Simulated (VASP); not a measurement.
# As (grey arsenic) with r2SCAN: from relaxation to properties, part 2 of 4

Wanted: the relaxed cell of As (grey arsenic) and its properties. The start is a cell from a database of measured crystal structures.

VASP 6.6.1; r2SCAN; plane waves and PAW (As).

Still holding for the runs below: The k-mesh is coarse for a metal.

So far. Step 2 (Relaxing cell and atoms (r2SCAN)): It ends with a largest force of 0.002 eV/Å and a pressure of 0.00 GPa. The volume lies +6.0 % from that of the database's start. Step 3 (Second relaxation): It ends with a largest force of 0.001 eV/Å and a pressure of 0.00 GPa. The volume moved by under 0.01 %: the run met its threshold at the first step.

The database entry behind the starting cell differs from later determinations by our own check (old inner coordinate), so it need not match the best structure at ambient conditions.

## Step 4: Single point with fields (r2SCAN)

The relaxed cell gets a fresh self-consistent run, on a basis set for its own volume, to fix the density and to check the remaining stress.

Contents of INCAR:

```
SYSTEM = As
PREC = Accurate
ENCUT = 400
EDIFF = 1E-06
NELM = 100
ISMEAR = 0
SIGMA = 0.05
LREAL = .FALSE.
ALGO = Normal
METAGGA = R2SCAN
LASPH = .TRUE.
NBANDS = 11
LORBIT = 11
LWAVE = .FALSE.
LCHARG = .TRUE.
ISIF = 2
LELF = .TRUE.
LVHAR = .TRUE.
```

Contents of POSCAR:

```
As
1.0
    1.8742780113      1.0821149143      3.7510642416
   -1.8742780113      1.0821149143      3.7510642416
    0.0000000000     -2.1642298287      3.7510642416
As
2
Direct
    0.7761951956      0.7761951956      0.7761951956
    0.2238048044      0.2238048044      0.2238048044
```

Contents of KPOINTS:

```
Automatic mesh
0
Gamma
9 9 9
0 0 0
```

PAW data sets: As (PBE family, release 64).

The run is started by

```bash
$ mpirun -np 2 vasp_std
```

The log of the run:

```text
[banner, memory and clock lines left out]
running    2 mpi-ranks, on    1 nodes
 distrk:  each k-point on    2 cores,    1 groups
 distr:  one band on    1 cores,    2 groups

 POSCAR found type information on POSCAR As
 POSCAR found :  1 types and       2 ions
 [... a notice as in an earlier step ...]

 LDA part: xc-table for (None), standard interpolation
|                                                                             |
|           W    W    AA    RRRRR   N    N  II  N    N   GGGG   !!!           |
|           W    W   A  A   R    R  NN   N  II  NN   N  G    G  !!!           |
|           W    W  A    A  R    R  N N  N  II  N N  N  G       !!!           |
|           W WW W  AAAAAA  RRRRR   N  N N  II  N  N N  G  GGG   !            |
|           WW  WW  A    A  R   R   N   NN  II  N   NN  G    G                |
|           W    W  A    A  R    R  N    N  II  N    N   GGGG   !!!           |
|                                                                             |
|     The number of bands has been changed from the values supplied in        |
|     The orbitals not found in the WAVECAR file will be initialized with     |
|     random numbers, which is usually adequate. For correlated               |
|     calculations, however, you should redo the groundstate calculation.     |
|     I found NBANDS = 11. Now, NBANDS = 12.                                  |
|                                                                             |

 POSCAR, INCAR and KPOINTS ok, starting setup
 FFT: planning ... GRIDC
 FFT: planning ... GRID_SOFT
 FFT: planning ... GRID
 WAVECAR not read
 entering main loop
       N       E                     dE             d eps       ncg     rms          rms(c)
DAV:   1     0.294748902732E+01    0.29475E+01   -0.36999E+03  2040   0.578E+02
DAV:   2    -0.296911179636E+02   -0.32639E+02   -0.31442E+02  2716   0.104E+02
DAV:   3    -0.310286018148E+02   -0.13375E+01   -0.13332E+01  2580   0.216E+01
DAV:   4    -0.310345050958E+02   -0.59033E-02   -0.59029E-02  2288   0.169E+00
DAV:   5    -0.310345223907E+02   -0.17295E-04   -0.17294E-04  2540   0.947E-02    0.355E+00
DAV:   6    -0.293836831186E+02    0.16508E+01   -0.23635E-01  2160   0.347E+00    0.234E+00
DAV:   7    -0.293969070402E+02   -0.13224E-01   -0.43278E-02  2340   0.139E+00    0.445E-01
DAV:   8    -0.293958981623E+02    0.10089E-02   -0.22571E-03  2340   0.303E-01    0.696E-02
DAV:   9    -0.293959622408E+02   -0.64079E-04   -0.26349E-04  2416   0.977E-02    0.178E-02
DAV:  10    -0.293959631717E+02   -0.93088E-06   -0.17110E-05  2388   0.261E-02    0.122E-02
DAV:  11    -0.293959649944E+02   -0.18227E-05   -0.65589E-06  2300   0.186E-02    0.101E-03
DAV:  12    -0.293959653305E+02   -0.33605E-06   -0.36135E-07  1236   0.396E-03
   1 F= -.29395965E+02 E0= -.29395944E+02  d E =-.429465E-04
```

It took 63 s on 2 MPI ranks of AMD EPYC 7R43, shared host; peak memory 0.23 GiB; 2.1 min of CPU time.

From OUTCAR (step 4):

```text
The static configuration has the point symmetry D_3d.

 Found     85 irreducible k-points:

   k-points           NKPTS =     85   k-points in BZ     NKDIM =     85   number of bands    NBANDS=     12

   NELECT =      10.0000    total number of electrons

 E-fermi :   4.8852

 k-point     3 :       0.2222    0.0000    0.0000
  band No.  band energies     occupation
      1     -10.0277      2.00000
      2      -3.2721      2.00000
      3       1.5716      2.00000
      4       2.2126      2.00000
      5       2.8270      2.00000
      6       6.0738      0.00000
      7       7.2739      0.00000
      8       7.3569      0.00000
      9      11.2212      0.00000
     10      11.7651      0.00000
    ...

 k-point     4 :       0.3333    0.0000   -0.0000
  band No.  band energies     occupation
      1      -9.2224      2.00000
      2      -4.7933      2.00000
      3       1.3706      2.00000
      4       1.8570      2.00000
      5       3.4496      2.00000
      6       5.2446      0.00000
      7       6.3351      0.00000
      8       6.9767      0.00000
      9      11.7246      0.00000
     10      13.3157      0.00000
    ...

  Total       -0.0068227     -0.0068227      0.0153621      0.0000000     -0.0000000      0.0000000
  in kB       -0.2394728     -0.2394728      0.5391967      0.0000000     -0.0000000      0.0000000
  external PRESSURE =       0.0200837 kB  Pullay stress =       0.0000000 kB

 POSITION                                       TOTAL-FORCE (eV/Angst)
 -----------------------------------------------------------------------------------
      0.00000     -0.00000      8.73467         0.000000      0.000000     -0.001159
      0.00000     -0.00000      2.51852         0.000000     -0.000000      0.001159
 -----------------------------------------------------------------------------------
    total drift:                               -0.000000     -0.000000      0.000000

  FREE ENERGIE OF THE ION-ELECTRON SYSTEM (eV)
  ---------------------------------------------------
  free  energy   TOTEN  =       -29.3959653305 eV

  energy  without entropy=      -29.3959223839  energy(sigma->0) =      -29.39594386

[... 11 parts as in an earlier step ...]

[... 2 further parts left out ...]
```

This step gave:

* SCF cycles: 12
* bands: 12
* pressure: 0.002008 GPa

Valence electrons inside each PAW sphere by angular momentum. Sphere charges, by row:

```csv
atom,s (e),p (e),d (e),tot (e)
As1,1.302,1.38,0.047,2.729
As2,1.302,1.38,0.047,2.729
```

Valence density in the ac plane of the conventional cell at fractional y = 0.333, with atoms of As within 0.2 Å of it. It is the smooth field of the valence electrons, not physical close to the nuclei.

Ten even steps from '0' (-0.17 e/Å³) to '9' (0.58 e/Å³), each cell a mean:
```
33433333333333
45554433222333
56776433222334
67886533222334
67876533222334
56765433222334
44544333333333
33333334444433
33333457898754
43333579878986
54334698402897
55445689867987
55555566777666
55555444444444
44444333222333
33433322222223
34443332222223
45554433333334
55655554444445
55555678888876
54445689635897
43334689413897
33333479999975
33333345676543
```
Columns run along a (3.7 Å), rows up along c (11.3 Å), edges of the conventional cell, whose origin can differ from the input's. Atoms in or near the plane, at fractional coordinates: As at (0.67, 0.11), As at (0.67, 0.56).

ELF in the ac plane of the conventional cell at fractional y = 0.333, with atoms of As within 0.2 Å of it. It is the smooth field of the valence electrons, not physical close to the nuclei.

Ten even steps from '0' (0.02) to '9' (0.92), each cell a mean:
```
24543112344211
57775310000013
67886420000024
68887521000024
68887521000024
67876420000014
46765310111012
12332124666531
10001479999975
41013689999997
53224788766887
64445788766787
66666666666666
66766543333334
45654311000012
12222100000001
23332100000001
56665421111123
66666554444445
65556677766777
54335788666787
52114788777887
31002689999997
11111258999863
```
Columns run along a (3.7 Å), rows up along c (11.3 Å), edges of the conventional cell, whose origin can differ from the input's. Atoms in or near the plane, at fractional coordinates: As at (0.67, 0.11), As at (0.67, 0.56).

Electrostatic potential energy in the ac plane of the conventional cell at fractional y = 0.333, with atoms of As within 0.2 Å of it. With pseudopotentials it is smooth inside the atoms' cores, unlike the true potential.

Ten even steps from '_' (-45 eV) to '@' (3 eV), each cell a mean:
```
@@@@@@@@@@@@@@@@@@@@@@@@@@@@
@@%%%%%%@@@@@@@@@@@@@@@@@@@@
%%%%%%%%%%@@@@@@@@@@@@@@@@@@
%%%%%%%%%%@@@@@@@@@@@@@@@@@@
%%%%%%%%%%@@@@@@@@@@@@@@@@@@
%%%%%%%%%%@@@@@@@@@@@@@@@@@@
@@@@@@@@@@@@@@@@@@@@@@@@@@@@
@@@@@@@@@@@@@@@@@@@@@@@@@@@@
@@@@@@@@@@@@@@%%**++**##%%@@
@@@@@@@@@@%%**::__..__..++%%
@@@@@@@@@@%%==__::**==__--##
@@@@@@@@@@%%##::______..++%%
%%%%%%%%%%@@%%%%##****##%%@@
%%%%%%%%%%@@@@@@@@@@@@@@@@@@
@@@@@@@@@@@@@@@@@@@@@@@@@@@@
@@@@@@@@@@@@@@@@@@@@@@@@@@@@
@@@@@@@@@@@@@@@@@@@@@@@@@@@@
@@%%%%%%@@@@@@@@@@@@@@@@@@@@
%%%%%%%%%%@@@@@@@@%%@@@@@@@@
@@%%%%%%%%%%%%**==--==**%%%%
@@@@@@@@@@%%++__..::..__==%%
@@@@@@@@@@%%++__::++--__--##
@@@@@@@@@@@@##==......--##%%
@@@@@@@@@@@@@@@@%%%%%%%%@@@@
```
Columns run along a (3.7 Å; values clipped at the 3rd and 97th percentile), rows up along c (11.3 Å), edges of the conventional cell, whose origin can differ from the input's. Atoms in or near the plane, at fractional coordinates: As at (0.67, 0.11), As at (0.67, 0.56).

In this run the pressure is 0.00 GPa, small enough to go on.

## Step 5: Band structure (r2SCAN)

Levels along the symmetry lines show where the bands peak and cross; KPOINTS_OPT computes them in the converged potential.

Contents of INCAR:

```
SYSTEM = As
PREC = Accurate
ENCUT = 400
EDIFF = 1E-06
NELM = 100
ISMEAR = 0
SIGMA = 0.05
LREAL = .FALSE.
ALGO = Normal
METAGGA = R2SCAN
LASPH = .TRUE.
NBANDS = 17
LORBIT = 11
LWAVE = .FALSE.
LCHARG = .FALSE.
KPAR = 2
```

POSCAR is that of step 4.

KPOINTS is that of step 4.

Contents of KPOINTS_OPT:

```
Line mode
16
Line-mode
Reciprocal
  0.00000000   0.00000000   0.00000000 GAMMA
  0.50000000   0.00000000   0.00000000 L

  0.50000000   0.00000000   0.00000000 L
  0.50000000   0.22214795  -0.22214795 B1

  0.77785205   0.50000000   0.22214795 B
  0.50000000   0.50000000   0.50000000 Z

  0.50000000   0.50000000   0.50000000 Z
  0.00000000   0.00000000   0.00000000 GAMMA

  0.00000000   0.00000000   0.00000000 GAMMA
  0.36107398   0.00000000  -0.36107398 X

  0.63892602   0.36107398   0.00000000 Q
  0.50000000   0.50000000   0.00000000 F

  0.50000000   0.50000000   0.00000000 F
  0.63892602   0.63892602   0.22214795 P1

  0.63892602   0.63892602   0.22214795 P1
  0.50000000   0.50000000   0.50000000 Z

  0.50000000   0.00000000   0.00000000 L
  0.77785205   0.36107398   0.36107398 P
```

The run is started by

```bash
$ mpirun -np 2 vasp_std
```

The log of the run:

```text
[... set-up lines as in an earlier step ...]
 entering main loop
       N       E                     dE             d eps       ncg     rms          rms(c)
DAV:   1     0.335797586620E+01    0.33580E+01   -0.34604E+03  2890   0.407E+02
DAV:   2    -0.296895276683E+02   -0.33048E+02   -0.31412E+02  3808   0.868E+01
DAV:   3    -0.310295514586E+02   -0.13400E+01   -0.13354E+01  3552   0.166E+01
DAV:   4    -0.310345121471E+02   -0.49607E-02   -0.49603E-02  3581   0.117E+00
DAV:   5    -0.310345224380E+02   -0.10291E-04   -0.10291E-04  3597   0.562E-02    0.355E+00
DAV:   6    -0.293836873386E+02    0.16508E+01   -0.21215E-01  3310   0.245E+00    0.233E+00
DAV:   7    -0.293968383802E+02   -0.13151E-01   -0.36037E-02  3284   0.986E-01    0.427E-01
DAV:   8    -0.293958995390E+02    0.93884E-03   -0.18997E-03  3585   0.216E-01    0.686E-02
DAV:   9    -0.293959635012E+02   -0.63962E-04   -0.19911E-04  3466   0.658E-02    0.180E-02
DAV:  10    -0.293959635608E+02   -0.59620E-07   -0.12960E-05  3565   0.170E-02    0.108E-02
DAV:  11    -0.293959649919E+02   -0.14311E-05   -0.44422E-06  3254   0.121E-02    0.978E-04
DAV:  12    -0.293959653091E+02   -0.31717E-06   -0.31112E-07  1698   0.270E-03
   1 F= -.29395965E+02 E0= -.29395944E+02  d E =-.429451E-04
 Start KPOINTS_OPT (optional k-point list driver)
k-point batch [1-85\144]
       N       E                     dE             ncg
DAV:   1     0.159596531153E+04   -0.15986E+05     2890
DAV:   2    -0.124037506484E+04   -0.28363E+04     3846
DAV:   3    -0.136004293631E+04   -0.11967E+03     3420
DAV:   4    -0.136047767131E+04   -0.43474E+00     3782
DAV:   5    -0.136047863663E+04   -0.96531E-03     3573
DAV:   6    -0.136047864031E+04   -0.36831E-05     3275
DAV:   7    -0.136047864044E+04   -0.12826E-06     2804
k-point batch [86-144\144]
       N       E                     dE             ncg
DAV:   1     0.531353818686E+04   -0.17265E+05     2006
DAV:   2     0.338758094763E+04   -0.19260E+04     2746
DAV:   3     0.331680863810E+04   -0.70772E+02     2405
DAV:   4     0.331652827910E+04   -0.28036E+00     2587
DAV:   5     0.331652746045E+04   -0.81865E-03     2393
DAV:   6     0.331652745642E+04   -0.40246E-05     2497
DAV:   7     0.331652745635E+04   -0.69717E-07     1839
```

The job ended after 2.4 min (2 MPI ranks; peak memory 0.33 GiB).

OUTCAR, selected parts (step 5):

```text
   k-points           NKPTS =     85   k-points in BZ     NKDIM =     85   number of bands    NBANDS=     17

   NELECT =      10.0000    total number of electrons

 E-fermi :   4.8852

 k-point     1 :       0.0000    0.0000    0.0000
  band No.  band energies     occupation
      1     -10.6982      2.00000
      2      -1.6701      2.00000
      3       1.9555      2.00000
      4       2.7651      2.00000
      5       2.7651      2.00000
      6       6.2891      0.00000
      7       7.5720      0.00000
      8       7.5720      0.00000
      9      12.4898      0.00000
     10      12.4898      0.00000
    ...

  Total       -0.0067624     -0.0067624      0.0154363     -0.0000000     -0.0000000      0.0000000
  in kB       -0.2373550     -0.2373550      0.5418026     -0.0000000     -0.0000000      0.0000000
  external PRESSURE =       0.0223642 kB  Pullay stress =       0.0000000 kB

 POSITION                                       TOTAL-FORCE (eV/Angst)
 -----------------------------------------------------------------------------------
      0.00000     -0.00000      8.73467         0.000000      0.000000     -0.001140
      0.00000     -0.00000      2.51852         0.000000     -0.000000      0.001140
 -----------------------------------------------------------------------------------
    total drift:                               -0.000000     -0.000000      0.000000

  FREE ENERGIE OF THE ION-ELECTRON SYSTEM (eV)
  ---------------------------------------------------
  free  energy   TOTEN  =       -29.3959653091 eV

  energy  without entropy=      -29.3959223640  energy(sigma->0) =      -29.39594384

[... 9 parts as in an earlier step ...]

[... 7 further parts left out ...]
```

Spin-orbit coupling is off here; it would split degenerate levels.

This step gave:

```
bands    : 17
pressure : 0.002236 GPa
```

Electronic bands along the path, in eV, zero at the Fermi level; # counts the bands kept:

```csv
point,#1,#2,#3,#4,#5,#6,#7,#8
Γ,-6.56,-2.93,-2.12,-2.12,1.40,2.69,2.69,7.60
0.53 of the way,-8.75,-3.43,-2.83,-1.81,0.84,2.06,2.32,6.55
L,-11.40,-3.49,-3.26,-0.83,-0.19,0.45,1.80,8.36
0.53 of the way,-11.50,-5.47,-3.05,-3.01,0.71,3.27,3.64,8.21
B1,-11.12,-6.02,-5.24,-1.97,1.38,5.02,5.44,6.83
jump to B,-11.12,-6.02,-5.24,-1.97,1.38,5.02,5.44,6.83
0.53 of the way,-9.93,-5.12,-3.66,-0.38,1.09,3.85,4.02,7.77
Z,-10.10,-1.91,-1.91,-0.34,1.11,1.11,1.81,8.23
0.53 of the way,-8.43,-2.05,-2.05,-1.27,1.55,1.92,1.92,7.19
Γ,-6.56,-2.93,-2.12,-2.12,1.40,2.69,2.69,7.60
0.47 of the way,-8.76,-3.94,-2.74,-2.25,0.97,1.76,3.24,5.51
X,-11.40,-6.21,-3.74,-3.66,2.69,3.26,6.01,6.03
jump to Q,-11.40,-6.21,-3.74,-3.66,2.69,3.26,6.01,6.03
0.47 of the way,-10.64,-6.12,-4.11,-4.10,2.71,4.11,5.85,6.53
F,-10.36,-5.90,-4.29,-4.16,1.55,5.07,6.63,7.06
0.47 of the way,-10.43,-6.01,-4.10,-3.95,1.66,4.73,6.39,6.81
P1,-10.58,-6.09,-3.88,-3.11,1.90,3.84,5.68,6.41
0.47 of the way,-9.93,-5.25,-3.03,-1.35,2.27,2.66,4.61,7.32
Z,-10.10,-1.91,-1.91,-0.34,1.11,1.11,1.81,8.23
jump to L,-11.40,-3.49,-3.26,-0.83,-0.19,0.45,1.80,8.36
0.53 of the way,-11.15,-4.93,-3.53,-2.10,1.22,2.53,2.69,6.54
P,-10.58,-6.09,-3.88,-3.11,1.90,3.84,5.68,6.41
```

The electronic bands as a text plot (rows in eV, shown from -8.0 to 6.9 only; labels by their first letter):

```
    6.6 | * ***                        *    *   *******       ***
    5.9 |  **                           * **  **     ***
    5.3 |             ***                *   *  *  *    *
    4.7 |            ** ***                 *    ** *           *
    4.1 |            *    *                *         *
    3.5 |           *      *              *    **     ** *     **
    2.8 |****      *        *       ******    **        * *    *
    2.2 | * ***   **        ***   **   ***    *  *    **** * **
    1.6 |**** ****     ***   * ******** * * **    ****    * *  **
    1.0 |    * *    ***   *** **         ****             ** **
    0.4 |     * ****        **                             ***
   -0.3 |      ***        **  ***                         * *
   -0.9 |      ***       *       *                       *  *
   -1.5 |     *   *    **         *                     *    *
   -2.1 |*****     *  *      ***************           *  **  *
   -2.7 |******     **      **      **********        *  * *   **
   -3.4 |  **********      *            **    *      * ** * ****
   -4.0 |         *  *    * *                  ********      *  *
   -4.6 |          *  *  * *              **             *    *
   -5.2 |           *  ** *                 *                  *
   -5.8 |            *****                   **  ***** **       *
   -6.5 |*                           **        **     *
   -7.1 | *                         *  *
   -7.7 |  **                      *    *
         Γ       L    B|B     Z      Γ        X|Q  F P     Z|L  P
```

There is no gap at this level.

[end of part 2 of 4]

[Lines on the potential files, build, host, timing and source positions are cut from VASP's logs without a mark.]

[Logs are printed without paths, hosts, clocks, repeated set-up lines and the standing remarks that a program may print on its own settings, such as how far it seeks lower states.]

[Hosts, paths, dates, database ids (printed as entryN), source tags and the programs' standing remarks are cut or masked in the printed files.]

[A measured line is paired with the nearest computed mode of its activity, which favours agreement.]

[In band tables of VASP the shares of atoms and orbitals are scaled to a sum of 1 inside the atoms' spheres.]
